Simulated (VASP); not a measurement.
# Shielding tensors and field gradients of LiCl, part 3 of 3

What are the shielding tensors of LiCl? The cell is of the wurtzite type, one of the forms listed for this formula. The start is a computed cell from the Materials Project.

VASP 6.6.1, plane waves and PAW; the level of theory is named at each step.

So far. Step 2 (Ground state): The cell has a gap of 5.52 eV on this mesh and a pressure of -2.7 GPa, which holds the misfit of the given cell and coordinates with this functional, and any error of cutoff, mesh and data sets.

## 3. Shielding tensors (continued)

Level of this step: chemical shifts by linear response (GIPAW), LDA; plane waves and PAW (Cl, Li_sv) (VASP).

OUTCAR, selected parts (step 3):

```text
 Found     14 irreducible k-points:

   dimension x,y,z NGX =    36 NGY =   36 NGZ =   56
   dimension x,y,z NGXF=    72 NGYF=   72 NGZF=  112

   ENCUT  =  700.0 eV  51.45 Ry    7.17 a.u.   8.47  8.47 13.71*2*pi/ulx,y,z

   NELECT =      20.0000    total number of electrons

  Total       -1.4488176     -1.4488176     -1.5356307      0.0000000      0.0000000      0.0000000
  in kB      -27.3701516    -27.3701516    -29.0101693      0.0000000      0.0000000      0.0000000
  external PRESSURE =     -27.9168242 kB  Pullay stress =       0.0000000 kB

  energy-cutoff  :      700.00
  volume of cell :       84.81
      direct lattice vectors                 reciprocal lattice vectors
     3.924882208  0.000000000  0.000000000     0.254784716  0.147100025  0.000000000
    -1.962441104  3.399047699  0.000000000     0.000000000  0.294200049  0.000000000
     0.000000000  0.000000000  6.357161000     0.000000000  0.000000000  0.157302922

 POSITION                                       TOTAL-FORCE (eV/Angst)
 -----------------------------------------------------------------------------------
     -0.00000      2.26603      6.35070         0.000000     -0.000000     -0.015665
      1.96244      1.13302      3.17212        -0.000000      0.000000     -0.015665
     -0.00000      2.26603      2.39040         0.000000      0.000000      0.015665
      1.96244      1.13302      5.56898        -0.000000     -0.000000      0.015665
 -----------------------------------------------------------------------------------
    total drift:                               -0.000000      0.000000     -0.000235

 Electric field gradients after diagonalization (V/A^2)
 (convention: |V_zz| > |V_xx| > |V_yy|)
----------------------------------------------------------------------
 ion       V_xx      V_yy      V_zz     asymmetry (V_yy - V_xx)/ V_zz
----------------------------------------------------------------------
   1      -0.354    -0.354     0.708       0.001
   2      -0.354    -0.354     0.708       0.001
   3       0.006     0.005    -0.011       0.136
   4       0.006     0.005    -0.011       0.136
----------------------------------------------------------------------

  ORBITAL MAGNETIC SUSCEPTIBILITY, excluding core contribution
 -------------------------------------------------------------
  Approximate magnetic susceptibility, pGv (10^-6 cm^3/mole)
     1        -51.124008          0.000000          0.000000
     2          0.000000        -50.888565          0.000000
     3          0.000000          0.000000        -50.864454
 -------------------------------------------------------------
  Approximate magnetic susceptibility, vGv (10^-6 cm^3/mole)
     1        -49.077692          0.000000          0.000000
     2          0.000000        -48.686492          0.000000
     3          0.000000          0.000000        -48.671596

  CSA tensor (J. Mason, Solid State Nucl. Magn. Reson. 2, 285 (1993))
  for chemical shielding  (including the isotropic core contribution)

  BDIR labels direction of applied magnetic field (i.e. B0)
  For BDIR==1, B0 along x-axis, etc.
  Induced field listed along cartesian directions for each BDIR
 ------------------------------------------------------------------------------------------
                 EXCLUDING G=0 CONTRIBUTION              INCLUDING G=0 CONTRIBUTION
 ------------------------------------------------------------------------------------------
  ion  BDIR            X           Y           Z                X           Y           Z
          (   iso_shield        span        skew ) (   iso_shield        span        skew )
 ------------------------------------------------------------------------------------------
    1     1     939.4932      0.0000     -0.0000         948.3297      0.0000     -0.0000
          2       0.0000    939.4909      0.0065           0.0000    948.2887      0.0065
          3       0.0000     -0.0067    946.0830           0.0000     -0.0067    954.8769
          (     941.6890      6.5922      0.9993 ) (     950.4985      6.5882      0.9876 )

    2     1     939.4932      0.0000      0.0000         948.3297      0.0000      0.0000
          2       0.0000    939.4909     -0.0065           0.0000    948.2887     -0.0065
          3      -0.0000      0.0067    946.0830          -0.0000      0.0067    954.8769
          (     941.6890      6.5922      0.9993 ) (     950.4985      6.5882      0.9876 )

    3     1      78.6756     -0.0000     -0.0000          87.5121     -0.0000     -0.0000
          2      -0.0000     78.6757      0.0000          -0.0000     87.4736      0.0000
          3      -0.0000      0.0000     78.6530          -0.0000      0.0000     87.4469
          (      78.6681      0.0227     -0.9940 ) (      87.4775      0.0652      0.1822 )

    4     1      78.6756     -0.0000      0.0000          87.5121     -0.0000      0.0000
          2      -0.0000     78.6757     -0.0000          -0.0000     87.4736     -0.0000
          3       0.0000     -0.0000     78.6530           0.0000     -0.0000     87.4469
          (      78.6681      0.0227     -0.9940 ) (      87.4775      0.0652      0.1822 )
 ------------------------------------------------------------------------------------------

[... 6 parts as in an earlier step ...]

[... 1 further part left out ...]
```

Numbers from this step:

```yaml
free_energy_toten: -15.96 eV
fermi_energy: -1.387 eV
pressure: -2.792 GPa
gap_on_the_k_mesh: 5.524 eV
least_direct_gap_on_the_k_mesh: 5.524 eV
```

Valence and core; the G = 0 term is that of a spherical sample. NMR shielding, by row:

```csv
atom,isotropic shielding (ppm),span (ppm),skew,isotropic shielding without the G = 0 term (ppm)
Cl1,950.5,6.588,0.9876,941.7
Cl2,950.5,6.588,0.9876,941.7
Li3,87.48,0.0652,0.1822,78.67
Li4,87.48,0.0652,0.1822,78.67
```

Electric field gradients, by row:

```csv
atom,Vxx (V/Å²),Vyy (V/Å²),Vzz (V/Å²),asymmetry
Cl1,-0.354,-0.354,0.708,0.001
Cl2,-0.354,-0.354,0.708,0.001
Li3,0.006,0.005,-0.011,-
Li4,0.006,0.005,-0.011,-
```

## 4. Results

| Item | Value |
| --- | --- |
| Cl, isotropic shielding | 950.5 ppm |
| Li, isotropic shielding | 87.5 ppm |

In words: At LDA the isotropic shieldings are Cl 950.5 ppm; Li 87.5 ppm. The widest tensor is that of Cl1, with a span (largest less smallest principal value) of 6.59 ppm. The largest field gradient is Vzz = 0.708 V/Å² at Cl1. Shifts were not obtained, since a shift is the shielding of a reference compound, computed alike, less these values. The G = 0 term is the part set by the sample's shape, taken here for a sphere. No finer mesh was run. The cell is of the wurtzite type, one of the forms listed for this formula.

Measured cost of the runs behind these results (VASP, LDA, LiCl, 4 atoms, k-mesh 6×6×3), all on 4 MPI ranks of Intel Xeon Platinum 8488C (Sapphire Rapids), shared host:

| run | cutoff | wall time |
| --- | --- | --- |
| SCF | 650 eV | 12 s |
| NMR shieldings and field gradients | 700 eV | 7.2 min |

[Lines on the potential files, build, host, timing and source positions are cut from VASP's logs without a mark.]

[Logs are printed without paths, hosts, clocks, repeated set-up lines and the standing remarks that a program may print on its own settings, such as how far it seeks lower states.]

[Hosts, paths, dates, database ids (printed as entryN), source tags and the programs' standing remarks are cut or masked in the printed files.]
